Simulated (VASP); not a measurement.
# BaAlGeH (P3m1) in VASP: a series of runs

Runs on BaAlGeH. Level: PBEsol. Tasks: single point.

Everything below comes from runs of VASP 6.6.1. Logs are shortened: lines on timing, memory, paths and dates and some standing lists are left out, and cuts for length are marked.

## (1) The cell of the first run

Symmetry: P3m1, No. 156, trigonal system. The conventional cell has a = 4.345 Å, b = 4.345 Å, c = 4.955 Å, α = 90.00°, β = 90.00°, γ = 120.00°. Ba (site symmetry 3m) is surrounded by 3 H at 2.59 Å. Around Al (site symmetry 3m) lie 1 H at 1.64 Å. Ge (site symmetry 3m) has 3 Al at 2.54 Å as nearest neighbours. H (site symmetry 3m) has 1 Al at 1.64 Å as nearest neighbours.

## (2) Single point, PBEsol (strain +0.000 along x and y, -0.050 along z, atoms carried along)

Input file INCAR:

```
  ALGO = Normal
  EDIFF = 1E-7
  ENCUT = 520
  GGA = PS
  ISIF = 2
  ISMEAR = 0
  LASPH = T
  LCHARG = F
  LREAL = F
  LWAVE = F
  NBANDS = 22
  NELM = 100
  PREC = Accurate
  SIGMA = 0.05
```

Input file KPOINTS:

```
k-points
0
Gamma
  9 9 6
```

Input file POSCAR:

```
BaAlGeH
1.0
    4.3448392139      0.0000000000      0.0000000000
   -2.1724196070      3.7627411346      0.0000000000
    0.0000000000      0.0000000000      4.9552570000
Ba Al Ge H
1 1 1 1
Direct
    0.0000000000      0.0000000000      0.0000000000
    0.6666666667      0.3333333333      0.5395000000
    0.3333333333      0.6666666667      0.4551000000
    0.6666666667      0.3333333333      0.8703000000
```

Potentials or basis: VASP PAW PBE potentials, release 64 (Ba_sv, Al, Ge_d, H).

On the command line:

```console
$ cat potpaw_PBE.64/Ba_sv/POTCAR potpaw_PBE.64/Al/POTCAR potpaw_PBE.64/Ge_d/POTCAR potpaw_PBE.64/H/POTCAR > POTCAR
$ mpirun -np 1 vasp_std > vasp.out
```

OUTCAR:

```text
EDIFF = 1E-7
   ENCUT = 520
   GGA = PS
   ISIF = 2
   ISMEAR = 0
   LASPH = T
   LREAL = F
   NELM = 100
   PREC = Accurate

 ion  position               nearest neighbor table
   1  0.000  0.000  0.000-   4 2.59   4 2.59   4 2.59   3 3.37   3 3.37   3 3.37   2 3.39   2 3.39
                             2 3.39   2 3.67   2 3.67   2 3.67   3 3.69   3 3.69   3 3.69
   2  0.667  0.333  0.539-   4 1.64   3 2.54   3 2.54   3 2.54   1 3.39   1 3.39   1 3.39   1 3.67
                             1 3.67   1 3.67
   3  0.333  0.667  0.455-   2 2.54   2 2.54   2 2.54   1 3.37   1 3.37   1 3.37   1 3.69   1 3.69
                             1 3.69
   4  0.667  0.333  0.870-   2 1.64   1 2.59   1 2.59   1 2.59

  LATTYP: Found a hexagonal cell.
 ALAT       =     4.3448392139
 C/A-ratio  =     1.1404926065

  Lattice vectors:

 A1 = (   4.3448392139,   0.0000000000,   0.0000000000)
 A2 = (  -2.1724196070,   3.7627411346,   0.0000000000)
 A3 = (   0.0000000000,   0.0000000000,   4.9552570000)

Analysis of symmetry for initial positions (statically):
=====================================================================
 Subroutine PRICEL returns:
 Original cell was already a primitive cell.

 Routine SETGRP: Setting up the symmetry group for a
 hexagonal supercell.

 Subroutine GETGRP returns: Found  6 space group operations
 (whereof  6 operations were pure point group operations)
 out of a pool of 24 trial point group operations.

The static configuration has the point symmetry C_3v.

Analysis of symmetry for dynamics (positions and initial velocities):
=====================================================================
 Subroutine PRICEL returns:
 Original cell was already a primitive cell.

 Routine SETGRP: Setting up the symmetry group for a
 hexagonal supercell.

 Subroutine GETGRP returns: Found  6 space group operations
 (whereof  6 operations were pure point group operations)
 out of a pool of 24 trial point group operations.

The dynamic configuration has the point symmetry C_3v.

 Subroutine INISYM returns: Found  6 space group operations
 (whereof  6 operations are pure point group operations),
 and found     1 'primitive' translations

----------------------------------------------------------------------------------------

                                     Primitive cell

  volume of cell :      81.0110

  direct lattice vectors                    reciprocal lattice vectors
     4.344839214  0.000000000  0.000000000     0.230158114  0.132881849  0.000000000
    -2.172419607  3.762741135  0.000000000     0.000000000  0.265763698  0.000000000
     0.000000000  0.000000000  4.955257000     0.000000000  0.000000000  0.201805880

  length of vectors
     4.344839214  4.344839214  4.955257000     0.265763698  0.265763698  0.201805880

  position of ions in fractional coordinates (direct lattice)
     0.000000000  0.000000000  0.000000000
     0.666666667  0.333333333  0.539500000
     0.333333333  0.666666667  0.455100000
     0.666666667  0.333333333  0.870300000

  ion indices of the primitive-cell ions
   primitive index   ion index
                 1           1
                 2           2
                 3           3
                 4           4

----------------------------------------------------------------------------------------

 KPOINTS: k-points

Automatic generation of k-mesh.
 Grid dimensions read from file:
 generate k-points for:    9    9    6

 Generating k-lattice:

  Cartesian coordinates                     Fractional coordinates (reciprocal lattice)
     0.025573124  0.014764650  0.000000000     0.111111111  0.000000000  0.000000000
     0.000000000  0.029529300  0.000000000     0.000000000  0.111111111  0.000000000
     0.000000000  0.000000000  0.033634313     0.000000000  0.000000000  0.166666667

  Length of vectors
     0.029529300  0.029529300  0.033634313

  Shift w.r.t. Gamma in fractional coordinates (k-lattice)
     0.000000000  0.000000000  0.000000000

 Subroutine IBZKPT returns following result:
 ===========================================

 Found     62 irreducible k-points:

 Following reciprocal coordinates:
            Coordinates               Weight
  0.000000  0.000000  0.000000      1.000000
  0.111111  0.000000  0.000000      6.000000
  0.222222  0.000000  0.000000      6.000000
  0.333333 -0.000000  0.000000      6.000000
  0.444444  0.000000  0.000000      6.000000
  0.111111  0.111111  0.000000      6.000000
[... 16 lines left out ...]
  0.222222  0.111111  0.166667     12.000000
 -0.111111  0.333333  0.166667     12.000000
 [... further k-points ...]
   k-points           NKPTS =     62   k-points in BZ     NKDIM =     62   number of bands    NBANDS=     22
   number of dos      NEDOS =    301   number of ions     NIONS =      4
   total plane-waves  NPLWV =  40960
   dimension x,y,z NGX =    32 NGY =   32 NGZ =   40
   dimension x,y,z NGXF=    64 NGYF=   64 NGZF=   80
[... 42 lines left out ...]
   LEPSILON=     F    determine dielectric tensor
   LRPA    =     F    only Hartree local field effects (RPA)
 non-spin polarized calculation
 Gauss-broadening in eV      SIGMA  =   0.05
  energy-cutoff  :      520.00
  volume of cell :       81.01
 maximum number of plane-waves:      2200
   NGX = 17   NGY = 17   NGZ = 19

 number of electron      28.0000011 magnetization

 Free energy of the ion-electron system (eV)
  ---------------------------------------------------
  ext. energy  EPLUGINS =         0.00000000
  ---------------------------------------------------
  free energy    TOTEN  =       -16.59096875 eV

  energy without entropy =      -16.59096875  energy(sigma->0) =      -16.59096875

 E-fermi :   4.1721     XC(G=0):  -9.7704

 val. band max:        3.8656232400   @ k =   0.0000   0.0000   0.5000
 cond. band min:       4.5256564694   @ k =   0.4444   0.0000   0.1667
 fundamental gap:      0.6600332294
 Fermi energy:         4.1720957534

 k-point     1 :       0.0000    0.0000    0.0000
  band No.  band energies     occupation
      1     -23.2485      2.00000
      2     -19.4673      2.00000
      3     -19.4673      2.00000
      4     -19.4232      2.00000
      5     -19.4232      2.00000
      6     -19.4186      2.00000
[... 14 lines left out ...]
     21       8.5395      0.00000
     22       8.5395      0.00000

 k-point     2 :       0.1111    0.0000    0.0000
  band No.  band energies     occupation
      1     -23.2426      2.00000
      2     -19.4673      2.00000
      3     -19.4670      2.00000
      4     -19.4234      2.00000
      5     -19.4233      2.00000
      6     -19.4184      2.00000
[... 14 lines left out ...]
     21       8.8659      0.00000
     22       8.9907      0.00000

 k-point     3 :       0.2222    0.0000    0.0000
  band No.  band energies     occupation
      1     -23.2277      2.00000
      2     -19.4674      2.00000
      3     -19.4660      2.00000
      4     -19.4238      2.00000
      5     -19.4233      2.00000
      6     -19.4178      2.00000
[... 14 lines left out ...]
     21       9.6686      0.00000
     22      10.0985      0.00000

 k-point     4 :       0.3333   -0.0000    0.0000
  band No.  band energies     occupation
      1     -23.2107      2.00000
      2     -19.4674      2.00000
      3     -19.4650      2.00000
      4     -19.4243      2.00000
      5     -19.4234      2.00000
      6     -19.4172      2.00000
[... 14 lines left out ...]
     21      10.9593      0.00000
     22      11.5705      0.00000

 k-point     5 :       0.4444    0.0000    0.0000
  band No.  band energies     occupation
      1     -23.1995      2.00000
      2     -19.4674      2.00000
      3     -19.4643      2.00000
      4     -19.4246      2.00000
      5     -19.4235      2.00000
      6     -19.4168      2.00000
[... 417 lines left out ...]
 k-point    22 :       0.1111    0.1111    0.1667
  band No.  band energies     occupation
      1     -23.2307      2.00000
      2     -19.4673      2.00000
      3     -19.4663      2.00000
      4     -19.4236      2.00000
      5     -19.4234      2.00000
      6     -19.4179      2.00000
[... 14 lines left out ...]
     21       9.0651      0.00000
     22      10.1628      0.00000

 k-point    23 :       0.2222    0.1111    0.1667
  band No.  band energies     occupation
      1     -23.2149      2.00000
      2     -19.4673      2.00000
      3     -19.4654      2.00000
      4     -19.4239      2.00000
      5     -19.4235      2.00000
      6     -19.4173      2.00000
[... 14 lines left out ...]
     21      10.1441      0.00000
     22      10.9902      0.00000

 k-point    24 :      -0.1111    0.3333    0.1667
  band No.  band energies     occupation
      1     -23.2149      2.00000
      2     -19.4673      2.00000
      3     -19.4654      2.00000
      4     -19.4239      2.00000
      5     -19.4235      2.00000
      6     -19.4173      2.00000
[... 14 lines left out ...]
     21       9.6494      0.00000
     22      10.8549      0.00000

 [... further k-points ...]
[... 5 lines left out ...]
  --------------------------------------------------------------------------------------
  -------------------------------------------------------------------------------------
  Total        0.2634969      0.2634969      2.0667390     -0.0000000     -0.0000000      0.0000000
  in kB        5.2112496      5.2112496     40.8744553     -0.0000000     -0.0000000      0.0000000
  external PRESSURE =      17.0989848 kB  Pullay stress =       0.0000000 kB

 VOLUME and BASIS-vectors are now :
 -----------------------------------------------------------------------------
  energy-cutoff  :      520.00
  volume of cell :       81.01
      direct lattice vectors                 reciprocal lattice vectors
     4.344839214  0.000000000  0.000000000     0.230158114  0.132881849  0.000000000
    -2.172419607  3.762741135  0.000000000     0.000000000  0.265763698  0.000000000
     0.000000000  0.000000000  4.955257000     0.000000000  0.000000000  0.201805880

 POSITION                                       TOTAL-FORCE (eV/Angst)
 -----------------------------------------------------------------------------------
      0.00000      0.00000      0.00000        -0.000000      0.000000      0.006137
      2.17242      1.25425      2.67336        -0.000000      0.000000     -0.685334
     -0.00000      2.50849      2.25514         0.000000     -0.000000     -0.017137
      2.17242      1.25425      4.31256        -0.000000      0.000000      0.696334
 -----------------------------------------------------------------------------------
    total drift:                                0.000001     -0.000001      0.000305

  FREE ENERGIE OF THE ION-ELECTRON SYSTEM (eV)
  ---------------------------------------------------
  free  energy   TOTEN  =       -16.5909687488 eV

  energy  without entropy=      -16.5909687488  energy(sigma->0) =      -16.59096875
```

Run time: 2.5 min. Hardware: 1 thread of Intel Xeon Platinum 8259CL at 2.50GHz (Skylake/Cascade Lake), shared host; peak memory 0.28 GiB.

What came out:

* Free energy: -16.5910 eV
* Pressure: 1.7 GPa
* Largest force: 0.696 eV/Å
* Band gap on the k mesh: 0.66 eV, indirect (least direct gap 1.13 eV)

Forces on the atoms (eV/Å):
```
Ba   0.000  0.000  0.006
Al   0.000  0.000 -0.685
Ge   0.000  0.000 -0.017
H    0.000  0.000  0.696
```

Stress tensor (GPa, compression positive):
```
0.52 0.00 0.00
0.00 0.52 0.00
0.00 0.00 4.09
```

Caveat: the PAW data sets were made with another functional, which shifts forces and pressure a little; spin-orbit coupling is left out, which moves the levels of the heavy elements; an odd mesh through Γ misses points on the zone boundary, where band edges often lie.

## (3) Single point, PBEsol (strain -0.050 along x and y, -0.050 along z, atoms carried along)

Input file INCAR:

```
SYSTEM = BaAlGeH
ALGO = Normal
EDIFF = 1E-6
ENCUT = 520
GGA = PS
ISIF = 2
ISMEAR = 0
LASPH = .TRUE.
LCHARG = .FALSE.
LREAL = .FALSE.
LWAVE = .FALSE.
NBANDS = 22
NELM = 100
PREC = Accurate
SIGMA = 0.05
```

Input file KPOINTS:

```
k-points
0
G
  9 9 6
  0 0 0
```

POSCAR, as its differences from that of step 2:

```diff
@@ -2,4 +2,4 @@
 1.0
-    4.3448392139      0.0000000000      0.0000000000
-   -2.1724196070      3.7627411346      0.0000000000
+    4.1275972532      0.0000000000      0.0000000000
+   -2.0637986266      3.5746040779      0.0000000000
     0.0000000000      0.0000000000      4.9552570000
```

Potentials or basis: VASP PAW PBE potentials, release 64 (Ba_sv, Al, Ge_d, H).

On the command line:

```console
$ cat potpaw_PBE.64/Ba_sv/POTCAR potpaw_PBE.64/Al/POTCAR potpaw_PBE.64/Ge_d/POTCAR potpaw_PBE.64/H/POTCAR > POTCAR
$ mpirun -np 1 vasp_std > vasp.out
```

It took 2.6 min on 1 thread of Intel Xeon Platinum 8259CL at 2.50GHz (Skylake/Cascade Lake), shared host; peak memory 0.27 GiB.

It converged, with:

```
Free energy            : -16.3212 eV
Pressure               : 10.3 GPa
Largest force          : 0.610 eV/Å
Band gap on the k mesh : 0.75 eV, indirect (least direct gap 1.44 eV)
```

Forces in eV/Å, atoms in the order of the input:
```
Ba   0.000  0.000 -0.016
Al   0.000  0.000 -0.566
Ge   0.000  0.000 -0.028
H    0.000  0.000  0.610
```

Stress tensor (GPa, compression positive):
```
11.30  0.00  0.00
 0.00 11.30  0.00
 0.00  0.00  8.20
```

Levels at points of the mesh, in eV from the valence-band top:
| k point | band 10 | band 11 | band 12 | band 13 | band 14 | band 15 | band 16 | band 17 | band 18 | band 19 |
| --- | --- | --- | --- | --- | --- | --- | --- | --- | --- | --- |
| (0.00, 0.00, 0.00) | -9.89 | -4.38 | -0.78 | -0.55 | -0.55 | 1.62 | 3.57 | 3.57 | 4.69 | 4.69 |
| (0.00, 0.00, 0.50) | -8.47 | -5.59 | -0.07 | -0.07 | 0.00 | 1.95 | 1.95 | 2.21 | 2.66 | 2.66 |

Caveat: the PAW data sets were made with another functional, which shifts forces and pressure a little; spin-orbit coupling is left out, which moves the levels of the heavy elements; an odd mesh through Γ misses points on the zone boundary, where band edges often lie.

## (4) Single point, PBEsol (strain -0.050 along x and y, +0.025 along z, atoms carried along)

Input file INCAR:

```
PREC = Accurate
ENCUT = 520
EDIFF = 1E-6
ISMEAR = 0
SIGMA = 0.05
LREAL = F
LASPH = T
NELM = 100
ALGO = Normal
ISIF = 2
LWAVE = F
LCHARG = F
GGA = PS
NBANDS = 22
```

Input file KPOINTS:

```
regular mesh
0
Gamma
  9 9 6
```

POSCAR, as its differences from that of step 3:

```diff
@@ -4,3 +4,3 @@
    -2.0637986266      3.5746040779      0.0000000000
-    0.0000000000      0.0000000000      4.9552570000
+    0.0000000000      0.0000000000      5.3464615000
 Ba Al Ge H
```

On the command line:

```console
$ cat potpaw_PBE.64/Ba_sv/POTCAR potpaw_PBE.64/Al/POTCAR potpaw_PBE.64/Ge_d/POTCAR potpaw_PBE.64/H/POTCAR > POTCAR
$ mpirun -np 1 vasp_std > vasp.out
```

Run time: 2.2 min. Hardware: 1 thread of Intel Xeon Platinum 8259CL at 2.50GHz (Skylake/Cascade Lake), shared host; peak memory 0.28 GiB.

It converged, with:

- Free energy: -16.4458 eV
- Pressure: 5.1 GPa
- Largest force: 0.159 eV/Å
- Band gap on the k mesh: 0.63 eV, indirect (least direct gap 1.52 eV)

Forces in eV/Å, atoms in the order of the input:
```
Ba   0.000  0.000  0.012
Al   0.000  0.000  0.159
Ge   0.000  0.000 -0.069
H    0.000  0.000 -0.102
```

Stress tensor (GPa, compression positive):
```
 8.01  0.00  0.00
 0.00  8.01  0.00
 0.00  0.00 -0.68
```

Levels at points of the mesh, in eV from the valence-band top:
| k point | band 12 | band 13 | band 14 | band 15 | band 16 | band 17 |
| --- | --- | --- | --- | --- | --- | --- |
| (0.00, 0.00, 0.00) | -1.27 | -0.36 | -0.36 | 1.66 | 3.30 | 3.30 |
| (0.00, 0.00, 0.50) | -0.38 | 0.00 | 0.00 | 1.77 | 2.06 | 2.06 |

Caveat: the PAW data sets were made with another functional, which shifts forces and pressure a little; spin-orbit coupling is left out, which moves the levels of the heavy elements; an odd mesh through Γ misses points on the zone boundary, where band edges often lie.

## (5) Single point, PBEsol (strain +0.050 along x and y, +0.050 along z, atoms carried along)

Input file INCAR:

```
SYSTEM = BaAlGeH
ALGO = Normal ; EDIFF = 1E-7
ENCUT = 520 ; GGA = PS
ISIF = 2 ; ISMEAR = 0
LASPH = .TRUE. ; LCHARG = .FALSE.
LREAL = .FALSE. ; LWAVE = .FALSE.
NBANDS = 22 ; NELM = 100
PREC = Accurate ; SIGMA = 0.05
```

Input file KPOINTS:

```
k-points
0
G
  9 9 6
  0 0 0
```

Input file POSCAR:

```
BaAlGeH
1.0
    4.5620811746      0.0000000000      0.0000000000
   -2.2810405873      3.9508781913      0.0000000000
    0.0000000000      0.0000000000      5.4768630000
Ba Al Ge H
1 1 1 1
Direct
    0.0000000000      0.0000000000      0.0000000000
    0.6666666667      0.3333333333      0.5395000000
    0.3333333333      0.6666666667      0.4551000000
    0.6666666667      0.3333333333      0.8703000000
```

On the command line:

```console
$ cat potpaw_PBE.64/Ba_sv/POTCAR potpaw_PBE.64/Al/POTCAR potpaw_PBE.64/Ge_d/POTCAR potpaw_PBE.64/H/POTCAR > POTCAR
$ mpirun -np 1 vasp_std > vasp.out
```

Run time: 3.1 min. Hardware: 1 thread of Intel Xeon Platinum 8259CL at 2.50GHz (Skylake/Cascade Lake), shared host; peak memory 0.33 GiB.

The run converged. Its results:

```yaml
Free_energy: -16.3070 eV
Pressure: -6.2 GPa
Largest_force: 0.232 eV/Å
Band_gap_on_the_k_mesh: 0.65 eV, indirect (least direct gap 0.70 eV)
```

Forces in eV/Å, atoms in the order of the input:
```
Ba   0.000  0.000  0.003
Al   0.000  0.000  0.232
Ge   0.000  0.000 -0.043
H    0.000  0.000 -0.192
```

Stress tensor (GPa, compression positive):
```
-6.69  0.00  0.00
 0.00 -6.69  0.00
 0.00  0.00 -5.27
```

Levels at points of the mesh, in eV from the valence-band top:
```
           k point  band 12  band 13  band 14  band 15  band 16  band 17
(0.00, 0.00, 0.00)    -0.71    -0.31    -0.31     0.65     3.11     3.11
(0.00, 0.00, 0.50)    -0.05     0.00     0.00     0.70     1.91     1.91
```

Caveat: the PAW data sets were made with another functional, which shifts forces and pressure a little; spin-orbit coupling is left out, which moves the levels of the heavy elements; an odd mesh through Γ misses points on the zone boundary, where band edges often lie.

## (6) Overview

```csv
cell,gap on the mesh (eV),pressure (GPa),largest force (eV/Å)
"strain +0.000 along x and y, -0.050 along z, atoms carried along",0.66,1.7,0.70
"strain -0.050 along x and y, -0.050 along z, atoms carried along",0.75,10.3,0.61
"strain -0.050 along x and y, +0.025 along z, atoms carried along",0.63,5.1,0.16
"strain +0.050 along x and y, +0.050 along z, atoms carried along",0.65,-6.2,0.23
```

Alike in all rows: task single point; level PBEsol; potentials or basis VASP PAW PBE potentials, release 64 (Ba_sv, Al, Ge_d, H); no spin polarisation; k mesh 9 × 9 × 6; cutoff (eV) 520; smearing gaussian 0.05 eV.

Caveats: the PAW data sets were made with another functional, which shifts forces and pressure a little; spin-orbit coupling is left out, which moves the levels of the heavy elements; an odd mesh through Γ misses points on the zone boundary, where band edges often lie.

Absolute energies hang on the potentials; compare differences alone.
